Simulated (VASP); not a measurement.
Wanted: the native input for a VASP 6.6.1 run.

```yaml
Task: single point
Functional: PBE
Potentials_or_basis: VASP PAW PBE potentials, release 64 (O, Ba_sv, Pb_d)
Cutoff: 520 eV
k_mesh: 3 × 3 × 2
Occupations: fermi-dirac, width 0.1 eV
Spin: no spin polarisation
Dipole_correction: no
Further_INCAR_settings: LREAL = Auto; ALGO = Fast; EDIFF = 1e-06; NBANDS = 94
```

The structure of Ba3Pb4O12 (a cell with a defect) lies in POSCAR:

```
Ba3Pb4O12
1.0
    0.0412760000      4.2867570000      4.3119800000
    0.0412760000     -4.2867570000      4.3119800000
    8.5657700000      0.0000000000     -8.6239600000
O Ba Pb
12 3 4
Direct
    0.7048099875      0.3223418420      0.0020426980
    0.3215797346      0.7054417077      0.0020322356
    0.2030396794      0.2037334439      0.1991328313
    0.8166758515      0.8173693827      0.3116380838
    0.2942199453      0.7081197768      0.2512014011
    0.7073864432      0.2948769401      0.2511614924
    0.6919888843      0.2949474845      0.5064043530
    0.2942297042      0.6926430036      0.5064192527
    0.1828928388      0.1835919687      0.6999516650
    0.8031734466      0.8038735096      0.7997732288
    0.2151311702      0.7715163350      0.7444951403
    0.7707924096      0.2157679470      0.7444542329
    0.2524115421      0.2531011077     -0.0000004133
    0.7429145772      0.7436022766      0.4986322923
    0.3693471133      0.3700075193      0.6096063049
    0.5004185842     -0.0020677942      0.2489700369
   -0.0027513640      0.5011178780      0.2489777829
    0.5111528165      0.0155224367      0.7634852386
    0.0148102638      0.5118407696      0.7634777670
```

One way to write it, as run:

INCAR

```
SYSTEM = Ba3Pb4O12
PREC = Accurate ; ENCUT = 520
EDIFF = 1E-6 ; ISMEAR = -1
SIGMA = 0.1 ; LREAL = Auto
LASPH = .TRUE. ; NELM = 80
ALGO = Fast ; ISIF = 2
LWAVE = .FALSE. ; LCHARG = .FALSE.
GGA = PE ; NBANDS = 94
```

KPOINTS

```
regular mesh
0
G
  3 3 2
  0 0 0
```

Potentials or basis: VASP PAW PBE potentials, release 64 (O, Ba_sv, Pb_d).

Launch:

```console
$ cat potpaw_PBE.64/O/POTCAR potpaw_PBE.64/Ba_sv/POTCAR potpaw_PBE.64/Pb_d/POTCAR > POTCAR
$ mpirun -np 1 vasp_std > vasp.out
```

It gave:

- Pressure: 4.2 GPa
- Largest force: 2.391 eV/Å
- Band gap on the k mesh: none (metal or under the smearing width)

Caveat: the k mesh is coarse (spacing up to 0.42 Å⁻¹), so the values aren't converged.

It took 17 min on 1 thread of Intel(R) Xeon(R) Platinum 8488C (Sapphire Rapids), on a shared host, peak memory 0.56 GiB.
